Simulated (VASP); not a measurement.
# La8S7 (a cell with a defect) in VASP: further runs

The runs below take La8S7 (a cell with a defect) through single point, with PBE.

All numbers are computed with VASP 6.6.1; they aren't measurements. Logs are shortened: lines on timing, memory, paths and dates and some standing lists are left out, and cuts for length are marked.

### Step 1. The crystal as given

The cell holds a defect, 15 atoms: a = 8.151 Å, b = 8.151 Å, c = 8.151 Å, α = 60.00°, β = 60.00°, γ = 60.00°.

### Step 2. Single point, PBE

Contents of INCAR:

```
SYSTEM = La8S7
PREC = Accurate ; ENCUT = 520
EDIFF = 1E-7 ; ISMEAR = -1
SIGMA = 0.1 ; LREAL = .FALSE.
LASPH = .TRUE. ; NELM = 80
ALGO = Normal ; ISIF = 2
LWAVE = .FALSE. ; LCHARG = .FALSE.
GGA = PE ; NBANDS = 78
```

Contents of KPOINTS:

```
regular mesh
0
G
  2 2 2
  0 0 0
```

Contents of POSCAR:

```
La8S7
1.0
    0.0000000000      5.7635380000      5.7635380000
    5.7635380000      0.0000000000      5.7635380000
    5.7635380000      5.7635380000      0.0000000000
La S
8 7
Direct
   -0.0095143816      0.0047397102     -0.0048675831
   -0.0046797644      0.0122174956      0.4981981554
   -0.0035531994      0.4932558786      0.0149574792
    0.0432262267      0.5033795214      0.4966418197
    0.5104546027      0.0047353726     -0.0048656745
    0.5043241669     -0.0145562500      0.5070131402
    0.5059693369      0.5016780491     -0.0125592128
    0.4575403164      0.5033831650      0.4966404316
    0.2607690797      0.2466156205      0.2523528950
    0.2502239076      0.2268563164      0.7735066551
    0.2504371447      0.7796216491      0.2203306372
    0.2405546732      0.7475096026      0.7532937234
    0.7413272889      0.2466337517      0.2523401425
    0.7513085712      0.3642012077      0.6339603383
    0.7597090537      0.7474943342      0.7533100328
```

Potentials or basis: VASP PAW PBE potentials, release 64 (La, S).

Launch:

```sh
$ cat potpaw_PBE.64/La/POTCAR potpaw_PBE.64/S/POTCAR > POTCAR
$ mpirun -np 1 vasp_std > vasp.out
```

OUTCAR:

```text
SYSTEM = La8S7
   PREC = Accurate
   ENCUT = 520
   EDIFF = 1E-7
   ISMEAR = -1
   LREAL = .FALSE.
   LASPH = .TRUE.
   NELM = 80
   ISIF = 2
   GGA = PE

 ion  position               nearest neighbor table
   1  0.990  0.005  0.995-  10 2.79  11 2.80  12 2.88  13 2.88
   2  0.995  0.012  0.498-   9 2.88  13 2.88  12 2.89  15 2.89  14 2.95  11 2.95
   3  0.996  0.493  0.015-  12 2.87  15 2.87   9 2.89  13 2.89  10 2.93
   4  0.043  0.503  0.497-  14 2.64  11 2.81  10 2.82  15 2.90   9 2.90   8 3.38
   5  0.510  0.005  0.995-  10 2.79  11 2.80  15 2.88   9 2.88
   6  0.504  0.985  0.507-  13 2.87   9 2.87  15 2.89  12 2.89  10 2.93
   7  0.506  0.502  0.987-  15 2.88  12 2.88  13 2.89   9 2.89  11 2.95  14 2.96
   8  0.458  0.503  0.497-  14 2.64  11 2.81  10 2.82  12 2.90  13 2.90   4 3.38
   9  0.261  0.247  0.252-   6 2.87   5 2.88   2 2.88   7 2.89   3 2.89   4 2.90
  10  0.250  0.227  0.774-   1 2.79   5 2.79   8 2.82   4 2.82   3 2.93   6 2.93
  11  0.250  0.780  0.220-   5 2.80   1 2.80   8 2.81   4 2.81   2 2.95   7 2.95
  12  0.241  0.748  0.753-   3 2.87   1 2.88   7 2.88   2 2.89   6 2.89   8 2.90
  13  0.741  0.247  0.252-   6 2.87   1 2.88   2 2.88   7 2.89   3 2.89   8 2.90
  14  0.751  0.364  0.634-   8 2.64   4 2.64   2 2.95   7 2.96
  15  0.760  0.747  0.753-   3 2.87   5 2.88   7 2.88   2 2.89   6 2.89   4 2.90

  LATTYP: Found a face centered cubic cell.
 ALAT       =    11.5270760000

  Lattice vectors:

 A1 = (   0.0000000000,   5.7635380000,   5.7635380000)
 A2 = (   5.7635380000,   0.0000000000,   5.7635380000)
 A3 = (   5.7635380000,   5.7635380000,   0.0000000000)

Analysis of symmetry for initial positions (statically):
=====================================================================
 Subroutine PRICEL returns:
 Original cell was already a primitive cell.

 Routine SETGRP: Setting up the symmetry group for a
 face centered cubic supercell.

 Subroutine GETGRP returns: Found  1 space group operations
 (whereof  1 operations were pure point group operations)
 out of a pool of 48 trial point group operations.

The static configuration has the point symmetry C_1 .

Analysis of symmetry for dynamics (positions and initial velocities):
=====================================================================
 Subroutine PRICEL returns:
 Original cell was already a primitive cell.

 Routine SETGRP: Setting up the symmetry group for a
 face centered cubic supercell.

 Subroutine GETGRP returns: Found  1 space group operations
 (whereof  1 operations were pure point group operations)
[... 130 lines left out ...]
     AMIX     =   0.40;   BMIX     =  1.00
     AMIX_MAG =   1.60;   BMIX_MAG =  1.00
  volume/ion in A,a.u.               =      25.53       172.27
  Fermi-wavevector in a.u.,A,eV,Ry     =   1.142063  2.158186 17.746191  1.304308
  Thomas-Fermi vector in A             =   2.278762
   LORBIT       =      0    0 simple, 1 ext, 2 COOP (PROOUT), +10 PAW based schemes
   GGA     = PE    functional components
   LHFCALC =     F    Hartree Fock is set to
   AEXX    =    0.0000 exact exchange contribution
   IVDW    =     0    specifies the selected vdW correction
   LEPSILON=     F    determine dielectric tensor
   LRPA    =     F    only Hartree local field effects (RPA)
 non-spin polarized calculation
  energy-cutoff  :      520.00
  volume of cell :      382.91
 maximum number of plane-waves:     10369
 NGX is ok and might be reduce to    64
   NGX = 31   NGY = 31   NGZ = 31

 number of electron     130.0000002 magnetization

 Free energy of the ion-electron system (eV)
  ---------------------------------------------------
  ext. energy  EPLUGINS =         0.00000000
  ---------------------------------------------------
  free energy    TOTEN  =       -96.02816768 eV

  energy without entropy =      -95.67239104  energy(sigma->0) =      -95.85027936

 E-fermi :   8.8493     XC(G=0): -10.0705

 val. band max:        8.7958311246   @ k =   0.0000   0.0000   0.5000
 cond. band min:       8.9007862959   @ k =   0.0000   0.5000   0.5000
 fundamental gap:      0.1049551713
 Fermi energy:         8.8492831305

 k-point     1 :       0.0000    0.0000    0.0000
  band No.  band energies     occupation
      1     -24.1036      2.00000
      2     -24.0495      2.00000
      3     -24.0243      2.00000
      4     -24.0225      2.00000
      5     -23.9729      2.00000
      6     -23.9617      2.00000
[... 629 lines left out ...]
     76      10.2675      0.00000
     77      10.2947      0.00000
 [bands above 77 left out]

------------------------ aborting loop because EDIFF is reached ----------------------------------------

  FORCE on cell =-STRESS in cart. coord.  units (eV):
  Direction    XX          YY          ZZ          XY          YZ          ZX
  --------------------------------------------------------------------------------------
  -------------------------------------------------------------------------------------
  Total        6.9862480     15.2683272     15.2664757     -0.0375621      3.1816811      0.0375762
  in kB       29.2319039     63.8858333     63.8780860     -0.1571675     13.3128108      0.1572264
  external PRESSURE =      52.3319410 kB  Pullay stress =       0.0000000 kB

 VOLUME and BASIS-vectors are now :
 -----------------------------------------------------------------------------
  energy-cutoff  :      520.00
  volume of cell :      382.91
      direct lattice vectors                 reciprocal lattice vectors
     0.000000000  5.763538000  5.763538000    -0.086752269  0.086752269  0.086752269
     5.763538000  0.000000000  5.763538000     0.086752269 -0.086752269  0.086752269
     5.763538000  5.763538000  0.000000000     0.086752269  0.086752269 -0.086752269

 POSITION                                       TOTAL-FORCE (eV/Angst)
 -----------------------------------------------------------------------------------
      5.76280     11.44418      5.73602        -0.000188     -0.198479      0.120099
      2.94180      8.60795      5.80698        -0.145550     -0.002832      0.000895
      2.92911      5.82927      8.58596        -0.165880     -0.145547      0.141873
      5.76366      3.11155      3.15038        -0.003972     -0.346723     -0.052140
      5.76279      8.67752      2.96932        -0.000206     -0.117573      0.201229
      8.60183      5.82888      8.58633         0.156179     -0.144702      0.141178
      8.58259      8.60733      5.80761         0.123437     -0.006512      0.004515
      5.76367      5.49946      5.53832        -0.004002      0.055195      0.349339
      2.87582      2.95740      2.92433         0.003022     -0.131970      0.002415
      5.76563      5.90031      2.74967        -0.003037     -0.174983      0.175634
      5.76326      2.71329      5.93678        -0.007721     -0.071890      0.071546
      8.64994      5.72808      5.69475        -0.001842     -0.005377      0.128372
      2.87586      5.72704      5.69415         0.003817     -0.003252      0.131486
      5.75294      7.98405      6.42928         0.046954      1.423515     -1.421015
      8.64994      8.72034      8.68682        -0.001011     -0.128870      0.004573
 -----------------------------------------------------------------------------------
    total drift:                                0.000082     -0.000374      0.000057

  FREE ENERGIE OF THE ION-ELECTRON SYSTEM (eV)
  ---------------------------------------------------
  free  energy   TOTEN  =       -96.0281676782 eV

  energy  without entropy=      -95.6723910393  energy(sigma->0) =      -95.85027936
```

OSZICAR:

```text
N       E                     dE             d eps       ncg     rms          rms(c)
DAV:   1     0.179089816637E+04    0.17909E+04   -0.43997E+04  1248   0.230E+03
DAV:   2     0.554134131558E+03   -0.12368E+04   -0.11948E+04  1704   0.473E+02
DAV:   3     0.232987070175E+02   -0.53084E+03   -0.52110E+03  2112   0.319E+02
[... 13 lines left out ...]
DAV:  17    -0.960281657718E+02   -0.32816E-05   -0.26154E-05  1584   0.236E-02    0.204E-03
DAV:  18    -0.960281669585E+02   -0.11867E-05   -0.88162E-06  1240   0.147E-02    0.815E-04
DAV:  19    -0.960281673482E+02   -0.38962E-06   -0.30219E-06  1152   0.890E-03    0.640E-04
DAV:  20    -0.960281675948E+02   -0.24667E-06   -0.10961E-06  1152   0.643E-03    0.166E-04
DAV:  21    -0.960281676782E+02   -0.83397E-07   -0.42432E-07  1152   0.455E-03
   1 F= -.96028168E+02 E0= -.95850279E+02  d E =-.355777E+00
```

Wall time 9.8 min (1 thread of Intel Xeon 6975P-C (Granite Rapids), shared host); peak memory 0.66 GiB.

Results:

```
Free energy            : -96.0282 eV
Pressure               : 5.2 GPa
Largest force          : 2.012 eV/Å
Band gap on the k mesh : none (metal or under the smearing width)
```

Forces in eV/Å, atoms in the order of the input:
```
La   0.000 -0.198  0.120
La  -0.146 -0.003  0.001
La  -0.166 -0.146  0.142
La  -0.004 -0.347 -0.052
La   0.000 -0.118  0.201
La   0.156 -0.145  0.141
La   0.123 -0.007  0.005
La  -0.004  0.055  0.349
S    0.003 -0.132  0.002
S   -0.003 -0.175  0.176
S   -0.008 -0.072  0.072
S   -0.002 -0.005  0.128
S    0.004 -0.003  0.131
S    0.047  1.424 -1.421
S   -0.001 -0.129  0.005
```

Stress tensor (GPa, compression positive):
```
 2.92 -0.02  0.02
-0.02  6.39  1.33
 0.02  1.33  6.39
```

Levels at points of the mesh, in eV from the Fermi level:
```csv
k point,band 61,band 62,band 63,band 64,band 65,band 66,band 67,band 68,band 69,band 70
"(0.00, 0.00, 0.00)",-1.69,-1.30,-1.21,-0.62,0.39,0.42,0.66,1.08,1.13,1.16
"(0.50, 0.00, 0.00)",-0.76,-0.70,-0.65,-0.26,-0.12,-0.10,0.08,0.39,0.65,0.75
"(0.00, 0.50, 0.00)",-0.61,-0.53,-0.42,-0.35,-0.13,-0.05,0.07,0.47,0.67,0.87
"(0.00, 0.00, 0.50)",-0.62,-0.53,-0.41,-0.35,-0.13,-0.05,0.07,0.48,0.66,0.86
"(0.50, 0.50, 0.50)",-0.76,-0.70,-0.65,-0.26,-0.12,-0.10,0.08,0.39,0.65,0.75
"(0.50, 0.50, 0.00)",-1.05,-0.83,-0.59,-0.12,-0.06,0.20,0.22,0.55,0.69,0.86
"(0.00, 0.50, 0.50)",-1.07,-0.70,-0.37,0.05,0.07,0.33,0.46,0.50,0.67,0.88
"(0.50, 0.00, 0.50)",-1.05,-0.83,-0.59,-0.12,-0.06,0.20,0.22,0.55,0.69,0.86
```

Caveat: the k mesh is coarse (spacing up to 0.47 Å⁻¹), so the values aren't converged.

(Continued in part 2 of 2.)
